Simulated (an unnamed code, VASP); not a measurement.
# TaS2: VASP beside the unnamed code, part 2 of 2

Wanted: the spread between two codes on one cell, functional and k mesh. The cell is taken from a series of runs on this material, whose earlier steps may have relaxed, scaled, displaced or heated it; both programs get it as it stands.

VASP 6.6.1 and the unnamed code.

So far: Set-up; VASP: zone-centre phonons, PBE.

## 3. The unnamed code: zone-centre phonons, PBE

Level of this step: the unnamed code beside VASP: Kohn-Sham DFT, plane waves, PBE (unnamed code).

The unnamed code runs on its PAW soft_1 files.

The same cell, functional, mesh and smearing now go to the unnamed code, which takes its cutoff from its data sets.

Contents of input.yaml:

```yaml
crystal:
  lattice:
    - [3.3774634157, 0.0, 0.0]
    - [-1.6887317079, 2.9249691184, 0.0]
    - [0.0, 0.0, 6.7588917057]
  atoms:
    - { symbol: Ta, position: [0.0, 0.0, 0.0] }
    - { symbol: S, position: [0.3333333333, 0.6666666667, 0.2269502764] }
    - { symbol: S, position: [0.6666666667, 0.3333333333, 0.7730497236] }
kpoints:
  mp_grid: { grid: [15, 15, 8] }
hamiltonian:
  xc: pbe
  pseudopotentials: { kind: paw, paw: { folder: soft_1 } }
scf:
  occupations: { method: methfessel_paxton, width: 0.2 }
output:
  eigenvalues: true
phonons:
  method: dfpt
```

Launch:

```
$ dft run input.yaml --threads 4 --pin off --max-ram 16384MiB --backend cpu --events-out ev --progress --plain --runs-dir out
```

Numbers of over 12 decimals in the logs are rounded to 6 here.

Log:

```text
Engine: dft, aarch64-unknown-linux-gnu
Pseudopotentials: kind: paw
Pseudopotential: Ta, paw, valence charge 13, recommended cutoff 420 eV (normal), soft_1/Ta.paw
Pseudopotential: S, paw, valence charge 6, recommended cutoff 420 eV (normal), soft_1/S.paw
Functional definition: PBE
  parameter kappa = 0.804
  parameter beta = 0.066725
  exchange = pbe_x(kappa = kappa, mu = beta*pi^2/3)
  correlation = pbe_c(beta = beta)
Crystal: 3 atoms, lattice volume = 66.771 Å³
Basis set: ecut = 420 eV, 1307 PW (Γ), exchange–correlation on 48×48×96 points (8 copies of the dense FFT grid, shifted against one another)
Bands: 17, of which v1, the nominal top of the filled ones, is band 13 counted from 1 (12 counted from 0)
Symmetry: 12 space group operations
k-points: 488 of 1800 (irreducible under 2 space group operations, time reversal used)
Non-local potential: Ta, projectors of the file, l = 0: 3, l = 1: 2, l = 2: 2, l = 3: 1
Non-local potential: S, projectors of the file, l = 0: 2, l = 1: 2, l = 2: 1
PAW form: soft (Blöchl's): semilocal exchange-correlation on the pseudo side does not see the compensation charge
PAW one-centre angular grid: Ta, 590 points (default); XC on 64 Gauss nodes
PAW one-centre angular grid: S, 110 points (default); XC on 64 Gauss nodes
Initial density: superposition of atomic densities (chi_scale 0.1, normalization cell, long waves kept (reshape's long-wave potential 0.17 eV rms))
Initial wavefunctions: pseudopotential atomic-orbital guess
Functional: x = pbe(κ = 0.804, μ = 0.219515), c = pbe(β = 0.066725)
SCF iter   1: F=—  HF=-11741.747145 eV  |F-HF|=—  |Δ(HF+E_count)|=         —  Δρ=4.89e-2  dr2=6.67e0  ethr=3.10e-3  ⟨swp⟩=6.7  Hψ=51043  notcnv=0
preconditioner: auto → LDOS  [metal: Δε(μ)=0.004 eV  Ē_g=8.326 eV  σ=0.200 eV  W_gap=0.02  n_scr=10 (ndim 8)  ℏωp=18.7 eV  f_vac=0.067  D(μ)=2.32/eV (n_scr^D=22)  β→1.0]
SCF iter   2: F=—  HF=-11740.799874 eV  |F-HF|=—  |Δ(HF+E_count)|=   9.47e-1  S|Δr|=    0.00e0  Δρ=3.19e-2  dr2=1.33e0  ethr=3.10e-3  ⟨swp⟩=5.2  Hψ=23866  notcnv=0
SCF iter   3: F=—  HF=-11740.503532 eV  |F-HF|=—  |Δ(HF+E_count)|=   2.96e-1  S|Δr|=    0.00e0  Δρ=6.14e-3  dr2=5.00e-2  ethr=3.10e-3  ⟨swp⟩=3.5  Hψ=18286  notcnv=0
SCF iter   4: F=—  HF=-11740.489174 eV  |F-HF|=—  |Δ(HF+E_count)|=   1.44e-2  S|Δr|=    0.00e0  Δρ=1.64e-3  dr2=3.24e-3  ethr=2.00e-4  ⟨swp⟩=2.1  Hψ=13551  notcnv=0
SCF iter   5: F=—  HF=-11740.489359 eV  |F-HF|=—  |Δ(HF+E_count)|=   1.85e-4  S|Δr|=    0.00e0  Δρ=3.40e-4  dr2=6.31e-5  ethr=1.30e-5  ⟨swp⟩=2.3  Hψ=11120  notcnv=0
SCF iter   6: F=—  HF=-11740.489372 eV  |F-HF|=—  |Δ(HF+E_count)|=   1.23e-5  S|Δr|=    0.00e0  Δρ=7.37e-5  dr2=3.47e-6  ethr=2.52e-7  ⟨swp⟩=2.8  Hψ=14816  notcnv=0
SCF iter   7: F=—  HF=-11740.489371 eV  |F-HF|=—  |Δ(HF+E_count)|=   7.25e-7  S|Δr|=    0.00e0  Δρ=1.31e-5  dr2=1.31e-7  ethr=1.39e-8  ⟨swp⟩=2.0  Hψ=12454  notcnv=0
SCF iter   8: F=—  HF=-11740.489371 eV  |F-HF|=—  |Δ(HF+E_count)|=   1.56e-7  S|Δr|=    0.00e0  Δρ=2.07e-6  dr2=2.21e-9  ethr=5.22e-10  ⟨swp⟩=2.1  Hψ=14255  notcnv=0
SCF iter   9: F=—  HF=-11740.489371 eV  |F-HF|=—  |Δ(HF+E_count)|=  7.19e-10  S|Δr|=    0.00e0  Δρ=5.83e-7  dr2=2.36e-10  ethr=8.84e-12  ⟨swp⟩=3.4  Hψ=18710  notcnv=0
SCF iter  10: F=—  HF=-11740.489371 eV  |F-HF|=—  |Δ(HF+E_count)|=  6.91e-11  S|Δr|=    0.00e0  Δρ=1.50e-7  dr2=1.94e-11  ethr=1.00e-12  ⟨swp⟩=2.7  Hψ=12547  notcnv=0
SCF iter  11: F=-11740.489371 eV  HF=-11740.489371 eV  |F-HF|=3.64e-12  |Δ(HF+E_count)|=  9.09e-12  S|Δr|=    0.00e0  Δρ=1.63e-8  dr2=1.73e-13  ethr=1.00e-12  ⟨swp⟩=7.8  Hψ=46050  notcnv=0
SCF 1 converged in 11 iterations: F = -11740.489371 eV  dr2 = 1.73e-13
  greatest PAW one-centre occupation: 0.999 electrons in one spin orbital (limit 2), on the Ta atom at site 0 (counted from 0), in its partial waves of l = 0
DFPT response loops at Γ: preconditioner auto → Kerker (q_TF=auto, 2.316 Å⁻¹) (partly filled bands, converged f_vac=0.116); β = 1.00, the filter's whole step (`scf.mixing.beta` (0.50) is not read by the response loops under this deck's `scf.mixing.preconditioner`; to damp them name `kerker` or `kerker_dos`, under which they read `scf.mixing.beta`, and type it under 1.00, their step now; both keys bind the ground state too); Broyden in place of MSR1
SCF converged after 11 iterations
Stability not checked: this state was not tested for a lower state beside it, because cold or Methfessel-Paxton smearing, or corrected tetrahedra, fill the levels in a way that the test cannot read (fill_not_monotonic; see scf.lower_state_search)
Free energy (F): -11740.489371 eV
Harris-Foulkes:  -11740.489371 eV  (|F-HF|=3.64e-12)
Internal energy: -11740.487431 eV  (E = F + TS)
E sigma→0 (E₀):  -11740.488886 eV
Entropy (-TS):   -0.001940 eV (-0.647 meV/atom)
Fermi energy:    8.350223 eV
Step filling:    the computed levels leave a gap of 0.0009 eV = 0.0 smearing widths at the electron count; against every level under it full and every level over it empty, smearing changes F+E_penalty+E_count by -0.136 meV and its σ→0 estimate by +0.349 meV
--- Per-component energies (eV) ---
  E_band       = -241.664093
  E_kinetic    = 602.109346
  E_local      = -1868.336763  (includes V_loc(G=0)·N_el)
  E_nonlocal   = 58.287945
  E_hartree    = 743.474075
  E_xc         = -498.395595
  E_vxc        = -398.156848  (∫ρ·V_xc dr)
  E_paw        = -9521.782455  (= ΣΔE_a)
  E_vpaw       = -122.516014  (= ΣTr[D̂ρ^β])
  E_aug_tail   = 0.000097  (compensation charges beyond the density's cutoff)
  E_ewald      = -1255.844082
  E_smearing   = -0.001940  (= −TS)
  E_closure    = -0.000000  (closes the sum)
  Σ components = -11740.489371   (vs F -11740.489371, Δ=0.00e0)
--- Band table (eV; the first three rows and the last of 488) ---
  k-point 0: bands = [... 9 lower, 6.2771, 7.5888, 7.5888, 8.4739, 8.4739, 8.5145, 12.2669, 12.2669]
  k-point 1: bands = [... 9 lower, 6.1128, 7.5852, 7.5852, 8.4732, 8.4732, 8.6303, 12.2789, 12.2789]
  k-point 2: bands = [... 9 lower, 5.7544, 7.5763, 7.5763, 8.4716, 8.4716, 8.8584, 12.3081, 12.3081]
  k-point 487: bands = [... 9 lower, 4.4539, 4.6837, 5.6825, 8.9479, 9.5292, 11.0888, 11.7368, 13.7587]
--- Phonons (Γ-DFPT): 4 representative perturbations + reference, on 488 of 1800 k-points (Σ response iterations 12) ---
  k mesh reduced under 2 symmetry operations, with k and −k counted as one. Each operation leaves every solved perturbation unchanged. A smaller set is not used because it would not reduce the number of displacements times k-points to solve
  ASR residual: 3.345e-5 → 0.000e0 eV/Å²; symmetrization residual: 1.615e-5 eV/Å²
  ASR residual per site (eV/Å²): 3.34e-5 7.54e-6 7.54e-6
  Γ frequencies (cm⁻¹): 0.00 0.00 0.00 215.07 215.07 255.25 255.25 360.48 362.04
  non-analytic LO–TO correction: not included (Born effective charges unavailable; polar crystals: no LO–TO splitting at Γ)
```

The job ended after 53 s (4 threads of Arm Neoverse V1, shared host; peak memory 1.6 GiB).

In the SCF lines HF is the Harris–Foulkes energy and dr2 the Hartree energy of the density residual, in eV; the loop may stop once dr2 is under the threshold and the program's other checks hold. Hψ counts applications of the Hamiltonian.

## 4. Side by side

Known differences besides the potentials themselves: the data sets hold 25 valence electrons in the unnamed code (on its PAW soft_1 files) and 23 in VASP; the cutoff is 420 eV in the unnamed code and 500 eV in VASP. Total energies have different zeros and are not compared.

Both answers:

```tsv
quantity	unnamed code	VASP	difference
optical mode 1 to 2 (cm⁻¹)	215.1	214.5	+0.27 %
optical mode 3 to 4 (cm⁻¹)	255.2	255.6	-0.14 %
optical mode 5 (cm⁻¹)	360.5	361.3	-0.23 %
optical mode 6 (cm⁻¹)	362.0	362.5	-0.12 %
```

Modes are paired by rising frequency, not by their patterns, so a pair may set unlike modes beside each other; they are those without the splitting of longitudinal modes.

## 5. Outcome

```json
{
 "r.m.s. difference of the optical zone-centre modes, each program's sorted by frequency (zone-centre phonons, PBE)": "0.55 cm⁻¹"
}
```

What this shows: The r.m.s. difference of the optical zone-centre modes, each program's sorted by frequency is 0.55 cm⁻¹ (zone-centre phonons, PBE). The data sets hold unlike numbers of valence electrons (25 in the unnamed code and 23 in VASP), so part of the differences may come from the potentials. Such differences can come from data sets, numerical settings and the points named under the comparisons, not from the functional's error against experiment.

[Lines on the potential files, build, host, timing and source positions are cut from VASP's logs without a mark.]

[Logs are printed without paths, hosts, clocks, repeated set-up lines and the standing remarks that a program may print on its own settings, such as how far it seeks lower states.]

[Hosts, paths, dates, database ids (printed as entryN), source tags and the programs' standing remarks are cut or masked in the printed files.]

[VASP runs that did not converge can be left out without a line of their own.]
